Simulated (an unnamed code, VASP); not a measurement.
# Si54N73 (start site: N_i (4-fold void)) in two plane-wave programs

Wanted: the spread between two codes on one cell, functional and k mesh. The cell is taken from a series of runs on this material, whose earlier steps may have relaxed, scaled, displaced or heated it; both programs get it as it stands.

Method: plane waves, with VASP 6.6.1 beside it; r2SCAN, in the unnamed code.

## 1. Set-up

The cell holds 127 atoms: 54 Si and 73 N. Its edges and angles: a = 13.206 Å, b = 13.206 Å, c = 8.731 Å, α = 90.0°, β = 90.0°, γ = 120.0°. It derives from Si3N4 (Si3N4 (P6_3/m)). Nearest the centre at fractional (0.354, 0.639, 0.218): N127 at 0.48 Å, N71 at 1.90 Å, Si2 at 1.93 Å, N61 at 2.29 Å, N65 at 2.38 Å, Si5 at 2.67 Å, N89 at 2.71 Å, Si11 at 2.84 Å.

## 2. The unnamed code: single point, r2SCAN

The unnamed code runs on its PAW soft_1 files.

With cell and atoms fixed, the geometry can't cause a difference; cores, projectors, grids and the points listed under the comparison can.

The input, input.yaml:

```yaml
crystal:
  checkpoint: "../q0_M1.relax.run"
  host: checkpoint
basis:
  ecutwfc: 500
  xc_grid: 2
hamiltonian:
  xc: r2scan
  pseudopotentials: { kind: paw, paw: { folder: soft_1 } }
kpoints:
  mp_grid: { grid: [1, 1, 1], shift: [0.25, 0.25, 0.25] }
magnetization:
  spin_polarized: true
  initial_magnetization: 1
  spin_locking: { lock_magnetization: hard }
scf:
  occupations: { method: fermi_dirac, width: 0.01 }
  max_iter: 100
output:
  forces: true
  eigenvalues: true
  charged_corrections:
    epsilon: [4.29, 4.29, 4.37]
    static_epsilon: [8.29, 8.29, 8.25]
    defect_position: [0.353657, 0.639349, 0.218405]
  eigenstates: { localisation: true }
  populations: true
  efg: {}
checkpoint:
  write: "../q0_M1.r2scan.run"
  compress: false
  write_wavefunctions: false
  write_every: 100000
```

Launch:

```sh
dft run input.yaml --threads 4 --pin off --max-ram 15073MiB --backend cpu --events-out ev --progress --plain --runs-dir out
```

Numbers of over 12 decimals in the logs are rounded to 6 here.

Output:

```text
Warning: This run holds its total moment fixed (magnetization.spin_locking.lock_magnetization: hard) and mixes its density by anderson or broyden (scf.mixing.algorithm, typed or taken by auto). Slabs with a fixed moment have converged under broyden above another state at the same moment, at the default mixing steps and at smaller ones, and under scf.lower_state_search: standard, light or off a state that such a mixer [...]
crystal.checkpoint: the structure is that of <dir>, a `relax` run, at its step 13: its result, under pbesol at a charge of 0 e; 127 atoms read, 1 with a starting moment; this deck's functional is r2scan; this run starts in the magnetic order that was found there; no density is read with it (checkpoint.read); crystal.structure_sha256 for this input is
Engine: dft, aarch64-unknown-linux-gnu
Pseudopotentials: kind: paw
Pseudopotential: Si, paw, valence charge 4, recommended cutoff 500 eV (meta_gga), soft_1/Si.paw
Pseudopotential: N, paw, valence charge 5, recommended cutoff 500 eV (meta_gga), soft_1/N.paw
Functional definition: r2SCAN
  parameter k0 = 0.174
  parameter k1 = 0.065
  parameter a1 = 4.9479
  exchange = r2scan_x(k0 = k0, k1 = k1, a1 = a1)
  correlation = r2scan_c
Crystal: 127 atoms, lattice volume = 1318.628 Å³
Basis set: ecut = 500 eV, 33415 PW (Γ), exchange–correlation on 200×200×128 points (8 copies of the dense FFT grid, shifted against one another)
Bands: 418, of which v1, the nominal top of the filled ones, is band 291 counted from 1 (290 counted from 0)
Symmetry: 1 space group operations
Space group: P1 (ITA 1), of the structure as read, at distance tolerance 1.1e-4 Å
Magnetic group: BNS 1.1 (UNI 1), of the structure as read, at distance tolerance 1.1e-4 Å
k-points: 1
Non-local potential: Si, projectors of the file, l = 0: 2, l = 1: 2, l = 2: 1
Non-local potential: N, projectors of the file, l = 0: 2, l = 1: 2, l = 2: 1
PAW form: soft (Blöchl's): semilocal exchange-correlation on the pseudo side does not see the compensation charge
PAW frozen core: Si, regenerated for the run's functional (the file was generated under x = pbe(κ = 0.804, μ = 0.219515), c = pbe(β = 0.066725))
PAW frozen core: N, regenerated for the run's functional (the file was generated under x = pbe(κ = 0.804, μ = 0.219515), c = pbe(β = 0.066725))
PAW one-centre angular grid: Si, 302 points (default); XC on 160 Gauss nodes
PAW one-centre angular grid: N, 302 points (default); XC on 160 Gauss nodes
Initial density: superposition of atomic densities (chi_scale 0.1, normalization cell, long waves kept (reshape's long-wave potential 0.16 eV rms))
Starting moments: Σ|m| = 1 μB on 1 of 127 sites
Initial wavefunctions: pseudopotential atomic-orbital guess
Functional: x = r2scan, c = r2scan; τ floored in thin density (d = 2e-4 eV/Å³)
SCF iter   1: F=—  HF=-62831.762266 eV  |F-HF|=—  |Δ(HF+E_count)|=         —  Δρ=7.56e-2 (↑7.55e-2 ↓7.56e-2)  dr2=3.17e2  dr2_τ=1.05e1  dr2_m=2.65e-1  M=1.000 μB ∫|m|=1.126 μB  β_m=1.20  ethr=3.10e-3  ⟨swp⟩=6.5  Hψ=3791  notcnv=0  defer=99
preconditioner: auto → Resta (q_TF=auto, 2.380 Å⁻¹)  ε∞=3.3  [insulator: Δε(μ)=1.182 eV  Ē_g=16.331 eV  σ=0.010 eV  W_gap=1.00  n_scr=282 (ndim 8)  ℏωp=24.6 eV  f_vac=0.009  D(μ)=0.00/eV (n_scr^D=0)  ε∞_Penn≈3.3]
spin=Collinear: Resta preconditioning applied to the charge; magnetization (m = ρ↑ − ρ↓) channel mixes plain (no charge-response kernel on spin).
SCF iter   2: F=—  HF=-62766.534002 eV  |F-HF|=—  |Δ(HF+E_count)|=    6.52e1  Δρ=4.07e-2 (↑4.07e-2 ↓4.07e-2)  dr2=8.96e1  dr2_τ=7.31e-1  dr2_m=2.24e-3  M=1.000 μB ∫|m|=1.160 μB  β_m=1.20  ethr=3.10e-3  ⟨swp⟩=3.0  Hψ=1559  notcnv=0  defer=247  κ⁻¹=1.0e0(r=1)
SCF iter   3: F=—  HF=-62754.965470 eV  |F-HF|=—  |Δ(HF+E_count)|=    1.16e1  Δρ=1.89e-2 (↑1.89e-2 ↓1.89e-2)  dr2=1.06e1  dr2_τ=9.67e-2  dr2_m=1.07e-3  M=1.000 μB ∫|m|=1.157 μB  β_m=1.20  ethr=3.10e-3  ⟨swp⟩=3.0  Hψ=1534  notcnv=0  defer=246  κ⁻¹=6.6e-2(r=2)
SCF iter   4: F=—  HF=-62756.130323 eV  |F-HF|=—  |Δ(HF+E_count)|=    1.16e0  Δρ=1.23e-2 (↑1.23e-2 ↓1.23e-2)  dr2=3.67e0  dr2_τ=4.74e-2  dr2_m=7.19e-5  M=1.000 μB ∫|m|=1.157 μB  β_m=1.20  ethr=1.82e-3  ⟨swp⟩=2.0  Hψ=971  notcnv=0  defer=246  κ⁻¹=5.4e-3(r=3)
SCF iter   5: F=—  HF=-62756.744099 eV  |F-HF|=—  |Δ(HF+E_count)|=   6.14e-1  Δρ=1.36e-3 (↑1.36e-3 ↓1.35e-3)  dr2=7.20e-2  dr2_τ=1.34e-3  dr2_m=1.56e-4  M=1.000 μB ∫|m|=1.153 μB  β_m=1.20  ethr=6.32e-4  ⟨swp⟩=3.0  Hψ=1043  notcnv=0  defer=246  κ⁻¹=6.7e-5(r=4)
[...]
k-point 0 ↓: bands = [... 287 lower, 7.7692, 7.9580, 8.3810, 10.5315, 13.1714, 13.2358, 13.3804, 13.4024, ... 123 higher]
--- Löwdin populations: 127 sites ---
  site symbol       q [e]    m [muB]
     0     Si      2.5586    -0.0000
     1     Si      2.6000    -0.0197
     2     Si      2.5573    -0.0000
     3     Si      2.5605     0.0000
     4     Si      2.5725     0.0098
     5     Si      2.5569    -0.0000
     6     Si      2.5586    -0.0002
     7     Si      2.5591     0.0000
     8     Si      2.5569     0.0001
     9     Si      2.5744    -0.0001
    10     Si      2.5663    -0.0027
    11     Si      2.5565    -0.0000
    12     Si      2.5546    -0.0005
    13     Si      2.5731    -0.0000
    14     Si      2.5681    -0.0001
    15     Si      2.5527    -0.0004
    16     Si      2.5524     0.0004
    17     Si      2.5574     0.0000
    18      N      5.9726     0.0001
    19      N      5.9606    -0.0004
    20      N      5.9684    -0.0006
    21      N      5.9740    -0.0001
    22      N      5.9731    -0.0000
    23      N      5.9660     0.0033
[...]
119      N      5.9646     0.0001
   120      N      5.9672     0.0002
   121      N      5.9654     0.0001
   122      N      5.9669     0.0002
   123      N      5.9653    -0.0001
   124      N      5.9624     0.0016
   125      N      5.9647    -0.0000
   126      N      5.4097     0.8936
  spilling = 0.014227 (of n_electrons = 581.000000)
```

Wall time 4 min (4 threads of Arm Neoverse V2, shared host); peak memory 6.8 GiB.

## 3. VASP: single point, r2SCAN

The same cell, functional, mesh and smearing now go to VASP, with its own data sets.

Lines of VASP's logs that name or quote its potential files are left out.

The input, INCAR:

```
SYSTEM = Si54N73
PREC = Accurate
ENCUT = 580
EDIFF = 1E-06
NELM = 200
ISMEAR = -1
SIGMA = 0.01
LREAL = Auto
ALGO = Normal
METAGGA = R2SCAN
LASPH = .TRUE.
NBANDS = 384
ISPIN = 2
MAGMOM = -0 -0 -0 0 0 -0 -0 0 0 -0 -0 0 -0 -0 -0 -0 0 0 0 0 -0 0 0 -0 -0 0 0 0 -0 0 0 0 0 -0 0 0 -0 0 -0 0 0 -0 -0 -0 -0 0 -0 0 0 0 0 -0 0 0 0 -0 -0 -0 -0 0 -0 0 -0 -0 0.03 -0 0 -0 0 -0 0 0 0 0 0 -0 0 -0 0 0 0 -0 -0 0 -0 0 0 -0 0.03 -0 0 -0 0 0 0 0 0 0 0 -0 0 -0 0 0 0 -0 0 -0 -0 0 0 0 0 -0 0 -0 0 0 0 0 0 0 0 -0 0 -0 0.48
LORBIT = 11
LWAVE = .FALSE.
LCHARG = .FALSE.
ISIF = 2
ISYM = 0
NUPDOWN = 1
GGA_COMPAT = .FALSE.
LMIXTAU = .TRUE.
NCORE = 4
```

The input, POSCAR:

```
Si54N73
1.0
   11.4366858822      6.6029736727      0.0000000000
  -11.4366858822      6.6029736727      0.0000000000
    0.0000000000      0.0000000000      8.7307673276
Si N
54 73
Direct
    0.0216284697      0.8069661478      0.2495253897
    0.3572342748      0.4966320664      0.2494898885
[... 2 atom lines left out ...]
    0.5483885227      0.6813680712      0.0721219667
[... 1 atom line left out ...]
    0.1384187095      0.4523123350      0.0828878555
[... 2 atom lines left out ...]
    0.1982356416      0.2217049182      0.2495320756
    0.5220734193      0.8806935782      0.2495437188
[... 1 atom line left out ...]
    0.1217274027      0.6472930599      0.2494872229
[... 2 atom lines left out ...]
    0.3121516067      0.8609232952      0.0828112708
[... 3 atom lines left out ...]
    0.3520484227      0.4699896449      0.5849366270
[... 2 atom lines left out ...]
    0.5483740669      0.6814202865      0.4268956285
[... 1 atom line left out ...]
    0.1384359401      0.4523329698      0.4160838000
[... 3 atom lines left out ...]
    0.5264829226      0.8803667700      0.5830283827
[... 1 atom line left out ...]
    0.1207067406      0.6470087202      0.5827315766
[... 2 atom lines left out ...]
    0.3121441396      0.8609383175      0.4161661080
[... 3 atom lines left out ...]
    0.3520642112      0.4699850331      0.9140558523
[... 2 atom lines left out ...]
    0.5455812043      0.6850724358      0.7495265221
[... 1 atom line left out ...]
    0.1402860901      0.4534580776      0.7494937747
[... 3 atom lines left out ...]
    0.5264647493      0.8803435025      0.9160059891
[... 1 atom line left out ...]
    0.1207199205      0.6470173283      0.9162687158
[... 5 atom lines left out ...]
    0.0009043372      0.6666935464      0.2495300629
    0.3355371131      0.3443516639      0.2495446280
    0.6644165282      0.9961418020      0.2495389285
    0.9983528515      0.3322583850      0.0818517246
[... 1 atom line left out ...]
    0.6700171913      0.6676050453      0.0835024095
    0.2074068634      0.4497388492      0.2494814768
[... 3 atom lines left out ...]
    0.4317069122      0.5420313476      0.0724844543
[... 1 atom line left out ...]
    0.1230142096      0.5759972479      0.0825509517
[... 3 atom lines left out ...]
    0.5172779106      0.7375012335      0.2495055674
[... 2 atom lines left out ...]
    0.4524354984      0.8782295484      0.0816916716
[... 1 atom line left out ...]
    0.2408258147      0.7890354982      0.2494867950
    0.5789032050      0.4533702096      0.2494987385
[... 4 atom lines left out ...]
    0.9983659582      0.3322622333      0.4170923987
[... 1 atom line left out ...]
    0.6699916760      0.6676165114      0.4155063075
    0.2135970219      0.4560809802      0.5823380264
[... 3 atom lines left out ...]
    0.4316236070      0.5421161877      0.4265126728
[... 1 atom line left out ...]
    0.1230020696      0.5759949643      0.4164375728
[... 3 atom lines left out ...]
    0.5448177606      0.7582836647      0.5840190006
[... 2 atom lines left out ...]
    0.4524695402      0.8783207577      0.4173833609
[... 1 atom line left out ...]
    0.2427786577      0.7867928665      0.5828945317
[... 3 atom lines left out ...]
    0.3323812412      0.3310149164      0.9133788512
[... 4 atom lines left out ...]
    0.2136117268      0.4560918755      0.9166616321
[... 3 atom lines left out ...]
    0.4230833000      0.5460644493      0.7495001238
[... 5 atom lines left out ...]
    0.5448010438      0.7582684602      0.9150440249
[... 2 atom lines left out ...]
    0.4526370085      0.8762498597      0.7495182750
[... 1 atom line left out ...]
    0.2427723382      0.7868127346      0.9160767534
[... 2 atom lines left out ...]
    0.3878144821      0.6603657341      0.2495492481
```

The input, KPOINTS:

```
Points of the shifted mesh
1
Reciprocal
 0.2500000000  0.2500000000  0.2500000000 1
```

Potentials, in the order of the species: Si and N (PBE family, release 64).

Launch:

```sh
mpirun -np 16 vasp_std
```

Output:

```text
[banner, memory and clock lines left out]
running   16 mpi-ranks, on    1 nodes
[...]
|                                                                             |
|               ----> ADVICE to this user running VASP <----                  |
|                                                                             |
|     You enforced a specific xc type in the INCAR file but a different       |
|     [... a line on the potential file left out ...]
|     I HOPE YOU KNOW WHAT YOU ARE DOING!                                     |
|                                                                             |

 LDA part: xc-table for (None), standard interpolation
 POSCAR, INCAR and KPOINTS ok, starting setup
[...]
entering main loop
       N       E                     dE             d eps       ncg     rms          rms(c)
DAV:   1     0.270793782002E+04    0.27079E+04   -0.31488E+05  1536   0.158E+03
DAV:   2    -0.129613055239E+04   -0.40041E+04   -0.38437E+04  1880   0.335E+02
DAV:   3    -0.159691715565E+04   -0.30079E+03   -0.29826E+03  1864   0.962E+01
DAV:   4    -0.160360409318E+04   -0.66869E+01   -0.66573E+01  1912   0.141E+01
[...]
DAV:  23    -0.130113770021E+04   -0.14247E-05   -0.20504E-06  1112   0.329E-03    0.479E-03
DAV:  24    -0.130113770196E+04   -0.17492E-05   -0.13826E-06  1048   0.219E-03    0.105E-03
DAV:  25    -0.130113770228E+04   -0.32103E-06   -0.35821E-07  1008   0.150E-03
   1 F= -.13011377E+04 E0= -.13011377E+04  d E =-.359011E-12  mag=     1.0000
```

From OUTCAR (step 3):

```text
 magnetization (x)
# of ion       s       p       d       tot
------------------------------------------
    1       -0.000  -0.000   0.000  -0.000
    2       -0.002  -0.006   0.000  -0.008
    3       -0.000  -0.000   0.000  -0.000
    4       -0.000   0.000   0.000   0.000
    5        0.005   0.005   0.000   0.010
    6        0.000  -0.000   0.000  -0.000
[...]
125        0.000   0.001   0.000   0.001
  126       -0.000  -0.000   0.000  -0.000
  127        0.024   0.577   0.000   0.601
--------------------------------------------------
tot          0.036   0.673   0.000   0.709
```

The run ends at a pressure of -1.49 GPa, with forces up to 0.49 eV/Å.

## 4. Side by side

Known differences besides the potentials themselves: VASP starts from the moments at which the unnamed code ended; VASP keeps PBE cores, the unnamed code makes them for the functional; the cutoff is 500 eV in the unnamed code and 580 eV in VASP (PREC = Accurate, projectors in real space); site moments are counted in spheres of each program's own size. Total energies have different zeros and are not compared.

The two programs side by side:

```csv
quantity,unnamed code,VASP,difference
"total moment, fixed by the input (μB)",1.00,1.00,0.00
moment on N127 (μB),0.48,0.60,-0.12
```

Forces on 7 of the 127 atoms, those with the largest forces and the largest differences (eV/Å; atoms numbered as in POSCAR):

```csv
atom,"unnamed code x, y, z","VASP x, y, z"
Si2,"0.073, -0.095, -0.003","0.092, -0.118, -0.004"
Si5,"0.082, -0.142, -0.063","0.089, -0.140, -0.068"
Si23,"0.093, -0.147, 0.066","0.101, -0.146, 0.068"
N56,"0.158, -0.143, -0.001","0.158, -0.146, 0.000"
N65,"-0.112, -0.002, -0.033","-0.123, -0.006, -0.030"
N71,"0.156, 0.342, 0.000","0.198, 0.445, 0.000"
N127,"-0.243, -0.228, 0.002","-0.307, -0.329, -0.001"
```

The forces differ by 8.9 meV/Å r.m.s., which is 17.0 % of the r.m.s. force of 0.052 eV/Å (both taken over all components).

## 5. Summary of results

- r.m.s. force difference (single point, r2SCAN): 8.9 meV/Å

**Reading.** The r.m.s. force difference is 8.9 meV/Å (single point, r2SCAN), within the 12 meV/Å picked in this series as the mark of a large difference. Such differences can come from data sets, numerical settings and the points named under the comparisons, not from the functional's error against experiment.

[Lines on the potential files, build, host, timing and source positions are cut from VASP's logs without a mark.]

[Logs are printed without paths, hosts, clocks, repeated set-up lines and the standing remarks that a program may print on its own settings, such as how far it seeks lower states.]

[Hosts, paths, dates, database ids (printed as entryN), source tags and the programs' standing remarks are cut or masked in the printed files.]

[VASP runs that did not converge can be left out without a line of their own.]
